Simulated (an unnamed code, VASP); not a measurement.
# La2O3 in two plane-wave programs, part 2 of 3

Wanted: the spread between two codes on one cell, functional and k mesh. The cell is taken from a series of runs on this material, whose earlier steps may have relaxed, scaled, displaced or heated it; both programs get it as it stands.

VASP 6.6.1 and the unnamed code.

So far: The structure; VASP: zone-centre phonons, LDA.

**2. VASP: zone-centre phonons, LDA (continued)**

Level of this step: LDA; plane waves and PAW (O, La) (VASP).

OUTCAR, selected parts (step 2):

```text
ion  position               nearest neighbor table
   1  0.667  0.333  0.353-   5 2.33   5 2.33   5 2.33   4 2.40
   2  0.333  0.667  0.647-   4 2.33   4 2.33   4 2.33   5 2.40
   3  1.000  1.000  0.000-   5 2.67   4 2.67   4 2.67   5 2.67   5 2.67   4 2.67
   4  0.667  0.333  0.756-   2 2.33   2 2.33   2 2.33   1 2.40   3 2.67   3 2.67   3 2.67   5 3.67
                             5 3.67   5 3.67
   5  0.333  0.667  0.244-   1 2.33   1 2.33   1 2.33   2 2.40   3 2.67   3 2.67   3 2.67   4 3.67
                             4 3.67   4 3.67

  LATTYP: Found a hexagonal cell.
 ALAT       =     3.8831065476
 C/A-ratio  =     1.5324649846

 Subroutine GETGRP returns: Found 12 space group operations
 (whereof 12 operations were pure point group operations)

The static configuration has the point symmetry D_3d.

 Found     43 irreducible k-points:

   k-points           NKPTS =     43   k-points in BZ     NKDIM =     43   number of bands    NBANDS=     26

   dimension x,y,z NGX =    32 NGY =   32 NGZ =   48
   dimension x,y,z NGXF=    64 NGYF=   64 NGZF=   96

   ENCUT  =  600.0 eV  44.10 Ry    6.64 a.u.   7.76  7.76 11.89*2*pi/ulx,y,z

   NELECT =      40.0000    total number of electrons

 k-points in reciprocal lattice and weights: Automatic mesh
   0.00000000  0.00000000  0.00000000       0.003
   0.11111111  0.00000000  0.00000000       0.019
   0.22222222  0.00000000  0.00000000       0.019
   0.33333333  0.00000000  0.00000000       0.019
   0.44444444  0.00000000  0.00000000       0.019
   0.11111111  0.11111111  0.00000000       0.019
   0.22222222  0.11111111  0.00000000       0.037
   0.33333333  0.11111111  0.00000000       0.037
   0.44444444  0.11111111  0.00000000       0.019
[...]
0.33333333  0.22222222  0.50000000       0.037
   0.33333333  0.33333333  0.50000000       0.006

 average (electrostatic) potential at core
       1 -67.7824       2 -67.7824       3 -67.2798       4 -94.3546       5 -94.3546

 Eigenvectors and eigenvalues of the dynamical matrix
 ----------------------------------------------------

   1 f  =   13.411111 THz    84.264493 2PiTHz  447.346497 cm-1    55.463872 meV
             X         Y         Z           dx          dy          dz
      1.941553  1.120956  2.102919     0.000000    0.000000    0.550219
     -0.000000  2.241913  3.847806    -0.000000   -0.000000    0.550219
      1.941553  3.362869  0.000000    -0.000000   -0.000000   -0.617287
      1.941553  1.120956  4.498923     0.000000    0.000000   -0.082082
     -0.000000  2.241913  1.451801    -0.000000   -0.000000   -0.082082

   2 f  =   12.193806 THz    76.615940 2PiTHz  406.741571 cm-1    50.429505 meV
             X         Y         Z           dx          dy          dz
      1.941553  1.120956  2.102919     0.698729   -0.000001   -0.000000
     -0.000000  2.241913  3.847806    -0.698729    0.000001    0.000000
      1.941553  3.362869  0.000000     0.000000   -0.000000    0.000000
      1.941553  1.120956  4.498923     0.108527   -0.000000    0.000000
     -0.000000  2.241913  1.451801    -0.108527    0.000000    0.000000

   3 f  =   12.193806 THz    76.615940 2PiTHz  406.741571 cm-1    50.429505 meV
             X         Y         Z           dx          dy          dz
      1.941553  1.120956  2.102919    -0.000001   -0.698729   -0.000000
     -0.000000  2.241913  3.847806     0.000001    0.698729    0.000000
      1.941553  3.362869  0.000000     0.000000   -0.000000   -0.000000
      1.941553  1.120956  4.498923    -0.000000   -0.108527   -0.000000
     -0.000000  2.241913  1.451801     0.000000    0.108527    0.000000

   4 f  =   11.866535 THz    74.559635 2PiTHz  395.824985 cm-1    49.076021 meV
             X         Y         Z           dx          dy          dz
      1.941553  1.120956  2.102919    -0.000000    0.000000   -0.691258
     -0.000000  2.241913  3.847806     0.000000   -0.000000    0.691258
      1.941553  3.362869  0.000000    -0.000000    0.000000    0.000000
      1.941553  1.120956  4.498923    -0.000000    0.000000   -0.148872
     -0.000000  2.241913  1.451801    -0.000000    0.000000    0.148872

   5 f  =   11.221478 THz    70.506624 2PiTHz  374.308206 cm-1    46.408282 meV
             X         Y         Z           dx          dy          dz
      1.941553  1.120956  2.102919    -0.650880    0.000004   -0.000000
     -0.000000  2.241913  3.847806    -0.650880    0.000004    0.000000
      1.941553  3.362869  0.000000     0.309916   -0.000002    0.000000
      1.941553  1.120956  4.498923     0.168318   -0.000001   -0.000000
     -0.000000  2.241913  1.451801     0.168318   -0.000001    0.000000

   6 f  =   11.221478 THz    70.506624 2PiTHz  374.308206 cm-1    46.408282 meV
             X         Y         Z           dx          dy          dz
      1.941553  1.120956  2.102919    -0.000004   -0.650880    0.000000
     -0.000000  2.241913  3.847806    -0.000004   -0.650880   -0.000000
      1.941553  3.362869  0.000000     0.000002    0.309916   -0.000000
      1.941553  1.120956  4.498923     0.000001    0.168318   -0.000000
     -0.000000  2.241913  1.451801     0.000001    0.168318   -0.000000

   7 f  =    6.201380 THz    38.964422 2PiTHz  206.855781 cm-1    25.646837 meV
             X         Y         Z           dx          dy          dz
      1.941553  1.120956  2.102919    -0.000000   -0.000000    0.384705
     -0.000000  2.241913  3.847806    -0.000000   -0.000000    0.384705
      1.941553  3.362869  0.000000    -0.000000   -0.000000    0.754745
      1.941553  1.120956  4.498923     0.000000    0.000000   -0.259195
     -0.000000  2.241913  1.451801     0.000000    0.000000   -0.259195

   8 f  =    6.078625 THz    38.193126 2PiTHz  202.761100 cm-1    25.139161 meV
             X         Y         Z           dx          dy          dz
      1.941553  1.120956  2.102919    -0.164541    0.000003   -0.000000
     -0.000000  2.241913  3.847806    -0.164541    0.000003   -0.000000
      1.941553  3.362869  0.000000    -0.924058    0.000018   -0.000000
      1.941553  1.120956  4.498923     0.214440   -0.000004   -0.000000
     -0.000000  2.241913  1.451801     0.214440   -0.000004    0.000000

   9 f  =    6.078625 THz    38.193126 2PiTHz  202.761100 cm-1    25.139161 meV
             X         Y         Z           dx          dy          dz
      1.941553  1.120956  2.102919    -0.000003   -0.164541   -0.000000
     -0.000000  2.241913  3.847806    -0.000003   -0.164541   -0.000000
      1.941553  3.362869  0.000000    -0.000018   -0.924058   -0.000000
      1.941553  1.120956  4.498923     0.000004    0.214440    0.000000
     -0.000000  2.241913  1.451801     0.000004    0.214440    0.000000

  10 f  =    5.986210 THz    37.612465 2PiTHz  199.678464 cm-1    24.756963 meV
             X         Y         Z           dx          dy          dz
      1.941553  1.120956  2.102919    -0.000000   -0.000000   -0.148872
     -0.000000  2.241913  3.847806    -0.000000   -0.000000    0.148872
      1.941553  3.362869  0.000000    -0.000000   -0.000000    0.000000
      1.941553  1.120956  4.498923     0.000000    0.000000    0.691258
     -0.000000  2.241913  1.451801     0.000000    0.000000   -0.691258

  11 f  =    3.238896 THz    20.350581 2PiTHz  108.037928 cm-1    13.394990 meV
             X         Y         Z           dx          dy          dz
      1.941553  1.120956  2.102919     0.108527   -0.000011   -0.000000
     -0.000000  2.241913  3.847806    -0.108527    0.000011   -0.000000
      1.941553  3.362869  0.000000    -0.000000   -0.000000   -0.000000
      1.941553  1.120956  4.498923    -0.698729    0.000073    0.000000
     -0.000000  2.241913  1.451801     0.698729   -0.000073   -0.000000

  12 f  =    3.238896 THz    20.350581 2PiTHz  108.037928 cm-1    13.394990 meV
             X         Y         Z           dx          dy          dz
      1.941553  1.120956  2.102919    -0.000011   -0.108527    0.000000
     -0.000000  2.241913  3.847806     0.000011    0.108527    0.000000
      1.941553  3.362869  0.000000     0.000000    0.000000    0.000000
      1.941553  1.120956  4.498923     0.000073    0.698729    0.000000
     -0.000000  2.241913  1.451801    -0.000073   -0.698729    0.000000

  13 f/i=    0.004718 THz     0.029645 2PiTHz    0.157378 cm-1     0.019512 meV
             X         Y         Z           dx          dy          dz
      1.941553  1.120956  2.102919    -0.000000   -0.000000    0.221949
     -0.000000  2.241913  3.847806    -0.000000   -0.000000    0.221949
      1.941553  3.362869  0.000000    -0.000000   -0.000000    0.222072
      1.941553  1.120956  4.498923    -0.000000   -0.000000    0.652749
     -0.000000  2.241913  1.451801    -0.000000   -0.000000    0.652749

  14 f/i=    0.014162 THz     0.088980 2PiTHz    0.472380 cm-1     0.058568 meV
             X         Y         Z           dx          dy          dz
      1.941553  1.120956  2.102919    -0.203866    0.087862    0.000000
     -0.000000  2.241913  3.847806    -0.203866    0.087862    0.000000
      1.941553  3.362869  0.000000    -0.205488    0.088561    0.000000
      1.941553  1.120956  4.498923    -0.599168    0.258229    0.000000
     -0.000000  2.241913  1.451801    -0.599168    0.258229    0.000000

  15 f/i=    0.014162 THz     0.088980 2PiTHz    0.472380 cm-1     0.058568 meV
             X         Y         Z           dx          dy          dz
      1.941553  1.120956  2.102919     0.087862    0.203866    0.000000
     -0.000000  2.241913  3.847806     0.087862    0.203866    0.000000
      1.941553  3.362869  0.000000     0.088561    0.205488    0.000000
      1.941553  1.120956  4.498923     0.258229    0.599168    0.000000
     -0.000000  2.241913  1.451801     0.258229    0.599168    0.000000

 MACROSCOPIC STATIC DIELECTRIC TENSOR IONIC CONTRIBUTION
 ------------------------------------------------------
          19.196139    -0.000000    -0.000000
          -0.000000    19.196139     0.000000
          -0.000000     0.000000    20.120108
 ------------------------------------------------------

 ELASTIC MODULI CONTR FROM IONIC RELAXATION (kBar)
 Direction    XX          YY          ZZ          XY          YZ          ZX
 --------------------------------------------------------------------------------
 XX        -445.0850    267.9288    -90.3425      0.0000    201.2407     -0.0000
 YY         267.9288   -445.0850    -90.3425     -0.0000   -201.2407      0.0000
 ZZ         -90.3425    -90.3425   -400.1489      0.0000     -0.0000     -0.0000
 XY           0.0000     -0.0000      0.0000   -356.5069     -0.0000    207.6689
 YZ         201.2407   -201.2407     -0.0000     -0.0000   -132.3458      0.0000
 ZX          -0.0000      0.0000     -0.0000    207.6689      0.0000   -137.8214
 --------------------------------------------------------------------------------

 PIEZOELECTRIC TENSOR IONIC CONTR  for field in x, y, z        (C/m^2)
          XX          YY          ZZ          XY          YZ          ZX
  --------------------------------------------------------------------------------
  x     0.00000    -0.00000     0.00000     0.00000    -0.00000    -0.00000
  y     0.00000    -0.00000    -0.00000    -0.00000    -0.00000     0.00000
  z     0.00000     0.00000     0.00000     0.00000     0.00000    -0.00000
```

[end of part 2 of 3]

[Lines on the potential files, build, host, timing and source positions are cut from VASP's logs without a mark.]

[Logs are printed without paths, hosts, clocks, repeated set-up lines and the standing remarks that a program may print on its own settings, such as how far it seeks lower states.]

[Hosts, paths, dates, database ids (printed as entryN), source tags and the programs' standing remarks are cut or masked in the printed files.]

[VASP runs that did not converge can be left out without a line of their own.]
